In one calculation the layers of MoS₂ repeat every 6.04 Å, in the other every 6.48 Å, and the cell volumes differ by almost a tenth. Yet the $A_{1g}$ Raman mode comes out at 410.3 and 410.6 cm⁻¹. That closeness is a coincidence, and it bears on the choice of functional for any layered sulfide.

The measured lines are from "Defects, band bending and ionization rings in MoS2" (2023, arXiv:2307.09046). They were recorded with 532 nm light on a synthetic bulk crystal in ambient conditions, at a power kept low to avoid heating. They are observed peak positions in whole wavenumbers, given without an uncertainty or a calibration; the VASP values beside them are harmonic frequencies of a perfect crystal, without temperature or spin–orbit coupling.

| quantity | unit | measured | PBE+D3(BJ): value, miss | r2SCAN: value, miss |
| --- | --- | --- | --- | --- |
| E2g in-plane Raman mode (harmonic) | cm⁻¹ | 383 | 380.0, −3.0 (−0.8 %) | 381.8, −1.2 (−0.3 %) |
| A1g out-of-plane Raman mode (harmonic) | cm⁻¹ | 408 | 410.3, +2.3 (+0.6 %) | 410.6, +2.6 (+0.6 %) |
| CPU time of the runs behind the values | min |  | 84 (Xeon 8259CL) | 180 (Xeon 6975P) |

PBE+D3(BJ) is the workhorse: a gradient functional for the bonds within a layer, plus a pairwise dispersion term to hold the layers together. r2SCAN, a meta-GGA, is expected to improve the bonds, but alone it lacks long-range dispersion. Either phonon run is a small job for this six-atom cell; the processors differ, so the times do not show which is dearer. Phonon runs with LDA, plain PBE and rev-vdW-DF2 were planned but did not finish in time, so the effect of the dispersion term cannot be isolated here.

The r2SCAN run below first relaxes the cell (`ISIF = 3`), then displaces atoms by 0.015 Å both ways (`IBRION = 6`, `NFREE = 2`), with the tight `EDIFF` that small force differences need. The $E_{2g}$ mode is the pair on lines 5 and 6, $A_{1g}$ is line 3. Their neighbours, lines 7–8 and line 4, are infrared-active or silent partners so close by that only the eigenvectors tell them apart.

Input:

```
=== INCAR.step1 ===
  PREC = Accurate
  ENCUT = 600
  EDIFF = 1E-8
  ISMEAR = 0
  SIGMA = 0.03
  LREAL = False
  LASPH = True
  NELM = 80
  ALGO = Normal
  ISIF = 3
  LWAVE = False
  LCHARG = False
  METAGGA = R2SCAN
  LMIXTAU = True
  KPAR = 2
  IBRION = 2
  NSW = 40
  EDIFFG = -0.002
=== INCAR.step2 ===
  PREC = Accurate
  ENCUT = 600
  EDIFF = 1E-8
  ISMEAR = 0
  SIGMA = 0.03
  LREAL = False
  LASPH = True
  NELM = 80
  ALGO = Normal
  ISIF = 2
  LWAVE = False
  LCHARG = False
  METAGGA = R2SCAN
  LMIXTAU = True
  KPAR = 2
  IBRION = 6
  NFREE = 2
  POTIM = 0.015
  NSW = 1
=== KPOINTS ===
Automatic mesh
0
Gamma
  12 12 3
=== POSCAR at the start ===
MoS2
1.0
    3.1853172828      0.0000000000      0.0000000000
   -1.5926586414      2.7585656860      0.0000000000
    0.0000000000      0.0000000000     12.9642686655
  Mo              S
     2     4
Direct
     0.3333333332999970    0.6666666667000030    0.2500000000000000
     0.6666666667000030    0.3333333332999970    0.7500000000000000
     0.3333333332999970    0.6666666667000030    0.6302507160050510
     0.6666666667000030    0.3333333332999970    0.1302507160050510
     0.3333333332999970    0.6666666667000030    0.8697492839949490
     0.6666666667000030    0.3333333332999970    0.3697492839949490
=== PAW datasets ===
Mo_sv S (PBE set)
[the cell comes from an earlier relaxation]
```

Command:

```
cp INCAR.step1 INCAR
mpirun -np 2 vasp_std > vasp.out
cp CONTCAR POSCAR
cp INCAR.step2 INCAR
mpirun -np 2 vasp_std > vasp.out
```

Output ([...] marks what is left out):

```
--- OSZICAR ---
[last line of the first step]
   1 F= -.90083331E+02 E0= -.90083331E+02  d E =-.900833E+02
--- OUTCAR ---
 The point group associated with its full space group is D_6h.
 Subroutine INISYM returns: Found 24 space group operations
 Found     38 irreducible k-points:
[...]
   1 f  =   14.086029 THz    88.505133 2PiTHz  469.859367 cm-1    58.255111 meV
   2 f  =   14.032873 THz    88.171140 2PiTHz  468.086251 cm-1    58.035272 meV
   3 f  =   12.309793 THz    77.344713 2PiTHz  410.610509 cm-1    50.909192 meV
   4 f  =   12.245749 THz    76.942312 2PiTHz  408.474229 cm-1    50.644327 meV
   5 f  =   11.445411 THz    71.913638 2PiTHz  381.777817 cm-1    47.334395 meV
   6 f  =   11.445411 THz    71.913638 2PiTHz  381.777817 cm-1    47.334395 meV
   7 f  =   11.443230 THz    71.899937 2PiTHz  381.705079 cm-1    47.325377 meV
   8 f  =   11.443230 THz    71.899937 2PiTHz  381.705079 cm-1    47.325377 meV
   9 f  =    8.512706 THz    53.486912 2PiTHz  283.953321 cm-1    35.205709 meV
  10 f  =    8.512706 THz    53.486912 2PiTHz  283.953321 cm-1    35.205709 meV
  11 f  =    8.478921 THz    53.274634 2PiTHz  282.826374 cm-1    35.065985 meV
  12 f  =    8.478921 THz    53.274634 2PiTHz  282.826374 cm-1    35.065985 meV
  13 f  =    1.043807 THz     6.558431 2PiTHz   34.817644 cm-1     4.316836 meV
  14 f  =    0.645902 THz     4.058320 2PiTHz   21.544962 cm-1     2.671234 meV
  15 f  =    0.645902 THz     4.058320 2PiTHz   21.544962 cm-1     2.671234 meV
  16 f/i=    0.000053 THz     0.000331 2PiTHz    0.001757 cm-1     0.000218 meV
  17 f/i=    0.000053 THz     0.000331 2PiTHz    0.001757 cm-1     0.000218 meV
  18 f/i=    0.000332 THz     0.002084 2PiTHz    0.011063 cm-1     0.001372 meV
```

It took 1.5 h of wall time (3.1 h of CPU time) on 2 MPI ranks of Intel Xeon 6975P-C (Granite Rapids), shared host; peak memory 1.3 GiB.

Those partners explain the coincidence. In $A_{1g}$ the sulfur planes facing each other across the gap move in opposite directions and squeeze it; in the silent $B_{2u}$ mode they move together and leave it unchanged. The splitting therefore gauges the coupling between layers: about 9 cm⁻¹ with PBE+D3(BJ), 2.1 cm⁻¹ with r2SCAN. The $B_{2u}$ modes themselves lie at 401.4 and 408.5 cm⁻¹. r2SCAN has the stiffer layer and the weaker coupling, and in $A_{1g}$ the two differences cancel. The $E_{2g}$ mode hardly feels the neighbouring layer: it lies within 0.3 cm⁻¹ of its infrared partner at both levels.

The rigid-layer modes have no such cover. The shear mode is at 35.9 cm⁻¹ with PBE+D3(BJ) and 21.5 with r2SCAN, the layer-breathing mode at 62.6 and 34.8. From memory, experiment puts them near 32 and 56 cm⁻¹. PBE+D3(BJ) is thus roughly a tenth too stiff, r2SCAN a third or more too soft. The cells agree with this: against 12.32 Å in a database structure of unstated conditions, $c$ is 12.09 Å with PBE+D3(BJ) and 12.96 Å with r2SCAN. Thermal expansion could account for only part of the first miss, and it has the wrong sign for the second, where the absent dispersion is the likely cause.

The paper seems to say otherwise. Its tunnelling microscope gives a step height of 6.5 Å, which the authors find consistent with the spacing of one S–Mo–S unit, and r2SCAN matches it. But half the database $c$ is roughly 6.2 Å, in line with the usual diffraction value of 6.15 Å (recalled). A step height depends on the vertical calibration of the scanner and should not be used to vindicate the r2SCAN cell.

The small Raman misses also need care. Anharmonicity and temperature typically lower stiff optical modes like these by about 1 %, here roughly 4 cm⁻¹. A harmonic value should therefore lie above the measured one. $A_{1g}$ does, by somewhat less than expected; $E_{2g}$ lies below at both levels, so the correction would widen its miss. For r2SCAN an overlong $a$ (3.185 Å, against 3.169 in the database cell and 3.15 by microscopy) may depress $E_{2g}$ by a few wavenumbers. PBE+D3(BJ), at 3.149 Å, has no such excuse.

The separation of the two lines is free of any constant calibration offset. The paper gives 25 cm⁻¹ and calls it in line with bulk MoS₂; the runs give 30.3 and 28.8. Electron doping softens $A_{1g}$, which is the right direction, but at the reported Hall density of $1.3\times10^{19}$ cm⁻³ the shift is probably well under 1 cm⁻¹. Sulfur vacancies are too sparse to matter much. The errors of the cells pull both ways. With r2SCAN the overlong $a$ lowers $E_{2g}$ more than $A_{1g}$ and widens the separation, while the wide gap lowers $A_{1g}$ and narrows it. With PBE+D3(BJ) the tight gap raises $A_{1g}$, while an $a$ that is, if anything, short raises $E_{2g}$. No run here shows the net effect, so the excess is not resolved.

In practice, either level serves for the two strong Raman lines of such a crystal, to about 1 % as the values stand and to 2 % once temperature is allowed for. For shear and breathing modes, or anything else that depends on the gap, a dispersion term is needed, and its overbinding should be checked against a measured $c$. VASP's linear response does not cover meta-GGAs, so r2SCAN gives no longitudinal polar modes here; the two Raman lines do not need them.

The measurement can decide that both functionals place the two lines within 1 to 2 %. For $E_{2g}$, which hardly feels the gap, that speaks for the S–Mo–S layer itself; for $A_{1g}$ it tests only the sum of layer stiffness and coupling. It hardly ranks them: r2SCAN is 1.7 cm⁻¹ nearer in $E_{2g}$ with or without the thermal correction, which is little beside uncalibrated whole-number peaks and the errors of both cells. It says almost nothing about how the layers are bound. The shear mode does, as the remembered value above already shows, but it lies at shifts that an edge filter like the one used here ordinarily blocks.
